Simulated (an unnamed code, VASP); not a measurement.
# In26Si8O55 (amorphous 62In2O3-38SiO2 (mol %)): VASP beside the unnamed code

Aim: how closely do two programs agree when they are given the same cell, functional and k mesh? The cell is taken from a series of runs on this material, whose earlier steps may have relaxed, scaled, displaced or heated it; both programs get it as it stands.

Program: the unnamed code. Level of theory: plane waves, with VASP 6.6.1 beside it; r2SCAN. Results are calculated unless marked as measured.

## Step 1: Set-up

The cell holds 89 atoms: 26 In, 8 Si and 55 O. Cell: a = 10.323 Å, b = 10.524 Å, c = 10.638 Å, α = 89.2°, β = 91.3°, γ = 91.6°. As first built, before any earlier steps moved the atoms or strained the cell (in the runner's words): 89 atoms (26 Sc, 8 Si, 55 O) placed at random at 3.2 g/cm^3, melted at 5000 K for 10 ps at fixed volume with the Morse and Coulomb pair potential with partial charges (Pedone, Malavasi, Menziani, Cormack and Segre, J. Phys. Chem. B 110, 11780 (2006)). Quenched from 5000 K to 300 K at 50 K/ps and fixed volume, held 10 ps at zero pressure, then minimised at fixed cell. Then Sc was replaced by In and the cell scaled by 1.031 (the potential has no terms for the new elements, so the cell is a start for a DFT relaxation).

## Step 2: VASP: single point, r2SCAN

With cell and atoms fixed, the geometry can't cause a difference; cores, projectors, grids and the points listed under the comparison can.

Lines of VASP's logs that name or quote its potential files are left out.

INCAR reads:

```
SYSTEM = In26Si8O55
PREC = Accurate
ENCUT = 660
EDIFF = 1E-06
NELM = 120
ISMEAR = 0
SIGMA = 0.025
LREAL = Auto
ALGO = Normal
METAGGA = R2SCAN
LASPH = .TRUE.
NBANDS = 416
LORBIT = 11
LWAVE = .FALSE.
LCHARG = .FALSE.
ISIF = 2
GGA_COMPAT = .FALSE.
EFERMI = MIDGAP
LMIXTAU = .TRUE.
NCORE = 2
```

POSCAR reads:

```
In26Si8O55
1.0
   10.3210300000     -0.1417400000     -0.1214000000
   -0.1417400000     10.5224800000      0.0759200000
   -0.1214000000      0.0759200000     10.6371300000
In Si O
26 8 55
Direct
    0.5372500000      0.4391400000      0.2599500000
    0.3528300000      0.6830800000      0.5346000000
    0.4461800000      0.6807900000      0.9251900000
    0.8823200000      0.1297000000      0.6490200000
    0.5751000000      0.1765000000      0.7849400000
    0.1368700000      0.6568900000      0.0616400000
    0.7934500000      0.6164500000      0.4147300000
    0.2705300000      0.3509700000      0.0365300000
    0.6603800000      0.7878900000      0.2240300000
    0.3344400000      0.9075300000      0.7142900000
    0.0984200000      0.6336700000      0.3563800000
    0.4637500000      0.0593600000      0.3102000000
    0.2243000000      0.5229100000      0.7727800000
    0.0556600000      0.3924200000      0.5442100000
    0.6739900000      0.2435000000      0.0615100000
    0.9325200000      0.3240500000      0.8757800000
    0.6719000000      0.9024100000      0.8917600000
    0.6339300000      0.8978900000      0.5618100000
    0.7411500000      0.3717300000      0.5582300000
    0.7409300000      0.5665200000      0.0281600000
    0.1401000000      0.0790600000      0.4732100000
    0.0271700000      0.9498000000      0.8796100000
    0.9811900000      0.3785200000      0.2102900000
    0.3863400000      0.0255200000      0.9890800000
    0.7741500000      0.1177500000      0.3218400000
    0.2447300000      0.2012000000      0.7717300000
    0.6933000000      0.6300400000      0.7432800000
    0.9286500000      0.8915300000      0.1254900000
    0.0061800000      0.8517800000      0.5621500000
    0.9714800000      0.6777100000      0.7920600000
    0.3814300000      0.7491100000      0.2285200000
    0.4468300000      0.4107900000      0.5940600000
    0.2955700000      0.3028900000      0.3588500000
    0.1351200000      0.0927200000      0.1679600000
    0.7276300000      0.2826000000      0.8765100000
    0.8458600000      0.2335000000      0.1784500000
    0.8136700000      0.9390300000      0.2144900000
    0.6253000000      0.7450200000      0.0236300000
    0.0407800000      0.0010800000      0.0774500000
    0.6742000000      0.4510800000      0.3953500000
    0.0148700000      0.7730600000      0.1734600000
    0.3183900000      0.1521200000      0.3971300000
    0.6251500000      0.0385500000      0.4270200000
    0.4909100000      0.5570900000      0.5892300000
    0.5856000000      0.1969200000      0.2323100000
    0.9578900000      0.8095300000      0.7048500000
    0.1191900000      0.2403400000      0.1223400000
    0.9049300000      0.3412400000      0.6764100000
    0.8614600000      0.8785500000      0.9810100000
    0.1898800000      0.5546600000      0.5227600000
    0.9328000000      0.9818200000      0.5280500000
    0.3521800000      0.3477000000      0.2225900000
    0.7555500000      0.5676000000      0.6213800000
    0.9569200000      0.1227000000      0.8299600000
    0.4001800000      0.3796500000      0.4481700000
    0.2931200000      0.5405100000      0.9639600000
    0.1599900000      0.8982500000      0.5724100000
    0.6837300000      0.7740200000      0.4215000000
    0.2871700000      0.0526900000      0.1552300000
    0.9488500000      0.4844200000      0.3929600000
    0.9742900000      0.7398700000      0.4649000000
    0.8417700000      0.2214000000      0.4755200000
    0.3771500000      0.2225600000      0.9360100000
    0.9155000000      0.4556100000      0.0244300000
    0.7800100000      0.6328500000      0.2121800000
    0.5935600000      0.5646400000      0.8416500000
    0.5654300000      0.3188700000      0.6370200000
    0.4037600000      0.1006500000      0.7037400000
    0.7011100000      0.0328100000      0.7131200000
    0.6610300000      0.7798400000      0.7247400000
    0.4565800000      0.8786800000      0.8783100000
    0.3191900000      0.6988500000      0.7438900000
    0.4323900000      0.8639800000      0.5515900000
    0.4829000000      0.6349300000      0.2426600000
    0.0676300000      0.7391300000      0.8998600000
    0.0336200000      0.5596900000      0.7284900000
    0.1432300000      0.3190600000      0.3784500000
    0.3269700000      0.3798100000      0.6874100000
    0.8270900000      0.6409600000      0.8432400000
    0.1402800000      0.3466700000      0.8664500000
    0.4765300000      0.8788800000      0.2338300000
    0.2784200000      0.7397600000      0.3428400000
    0.2174000000      0.0014200000      0.8510900000
    0.6030500000      0.4280000000      0.0807800000
    0.5937500000      0.0701200000      0.9730400000
    0.1107100000      0.2010600000      0.6155300000
    0.1305000000      0.5206000000      0.1977300000
    0.3127900000      0.7589500000      0.0891600000
    0.0692900000      0.0570500000      0.2990900000
```

KPOINTS reads:

```
Automatic mesh
0
Gamma
1 1 1
0 0 0
```

PAW data sets: In_d, Si and O (PBE family, release 64).

Started as:

```bash
$ mpirun -np 8 vasp_gam
```

Numbers of over 12 decimals in the logs are rounded to 6 here.

The program printed:

```text
[banner, memory and clock lines left out]
running    8 mpi-ranks, on    1 nodes
[...]
|                                                                             |
|               ----> ADVICE to this user running VASP <----                  |
|                                                                             |
|     You enforced a specific xc type in the INCAR file but a different       |
|     [... a line on the potential file left out ...]
|     I HOPE YOU KNOW WHAT YOU ARE DOING!                                     |
|                                                                             |

 LDA part: xc-table for (None), standard interpolation
 POSCAR, INCAR and KPOINTS ok, starting setup
[...]
entering main loop
       N       E                     dE             d eps       ncg     rms          rms(c)
DAV:   1     0.183065212806E+05    0.18307E+05   -0.35286E+05   832   0.304E+03
DAV:   2     0.431776056100E+04   -0.13989E+05   -0.13354E+05   832   0.953E+02
DAV:   3    -0.447786030103E+03   -0.47655E+04   -0.44605E+04   840   0.416E+02
DAV:   4    -0.138779807442E+04   -0.94001E+03   -0.91307E+03  1128   0.185E+02
[...]
DAV:  24    -0.116470148317E+04   -0.11314E-04   -0.18186E-06   536   0.595E-03    0.213E-03
DAV:  25    -0.116470148724E+04   -0.40691E-05   -0.19464E-06   520   0.510E-03    0.183E-03
DAV:  26    -0.116470148733E+04   -0.97658E-07   -0.86953E-07   488   0.427E-03
   1 F= -.11647015E+04 E0= -.11647015E+04  d E =0.000000E+00
```

From OUTCAR (step 2):

```text
  FREE ENERGIE OF THE ION-ELECTRON SYSTEM (eV)
  ---------------------------------------------------
  free  energy   TOTEN  =     -1164.7014873348 eV

  energy  without entropy=    -1164.7014873348  energy(sigma->0) =    -1164.70148733
```

The run ends at a pressure of 0.55 GPa, with forces up to 0.070 eV/Å.

(Continued in part 2 of 2.)

[Lines on the potential files, build, host, timing and source positions are cut from VASP's logs without a mark.]

[Logs are printed without paths, hosts, clocks, repeated set-up lines and the standing remarks that a program may print on its own settings, such as how far it seeks lower states.]

[Hosts, paths, dates, database ids (printed as entryN), source tags and the programs' standing remarks are cut or masked in the printed files.]

[VASP runs that did not converge can be left out without a line of their own.]
